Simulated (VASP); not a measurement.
# Rb3NaH4: single point with PBEsol

Rb3NaH4:

```
CELL_PARAMETERS angstrom
5.84403 0.00000 0.00000
0.00000 5.84403 0.00000
0.00000 0.00000 5.84403
ATOMIC_POSITIONS crystal
Rb 0.00000 0.00000 0.50000
Rb 0.00000 0.50000 0.00000
Rb 0.50000 0.00000 0.00000
Na 0.50000 0.50000 0.50000
H 0.50000 0.50000 0.00000
H 0.50000 0.00000 0.50000
H 0.00000 0.50000 0.50000
H 0.00000 0.00000 0.00000
```

The cell comes from a database or a generator and needn't be the stable form of this composition.

```
Program             : VASP 6.6.1
Task                : single point
Functional          : PBEsol
Potentials or basis : VASP PAW PBE potentials, release 64 (Rb_sv, Na_pv, H)
Cutoff              : 520 eV
k mesh              : 4 × 4 × 4
Occupations         : gaussian, width 0.1 eV
Spin                : no spin polarisation
```

The pressure is -0.7 GPa. The band gap on the k mesh is 1.42 eV, direct.

Levels at points of the mesh, in eV from the valence-band top:
```csv
k point,band 16,band 17,band 18,band 19,band 20,band 21,band 22,band 23
"(0.00, 0.00, 0.00)",-2.46,-1.07,-0.91,-0.91,4.45,4.45,4.45,4.68
"(0.50, 0.00, 0.00)",-1.52,-1.52,-0.71,-0.49,3.91,3.91,4.36,4.75
"(0.50, 0.50, 0.00)",-0.95,-0.95,-0.70,-0.46,2.91,3.82,3.82,3.82
"(0.50, 0.50, 0.50)",-0.48,-0.48,-0.48,0.00,1.42,2.92,2.92,2.92
```

Wall time 30 s on 1 thread of Intel(R) Xeon(R) 6975P-C (Granite Rapids) (shared host), peak memory 0.34 GiB.

Caveat: the PAW data sets were made with another functional, which shifts forces and pressure a little. A k mesh can miss the band edges.
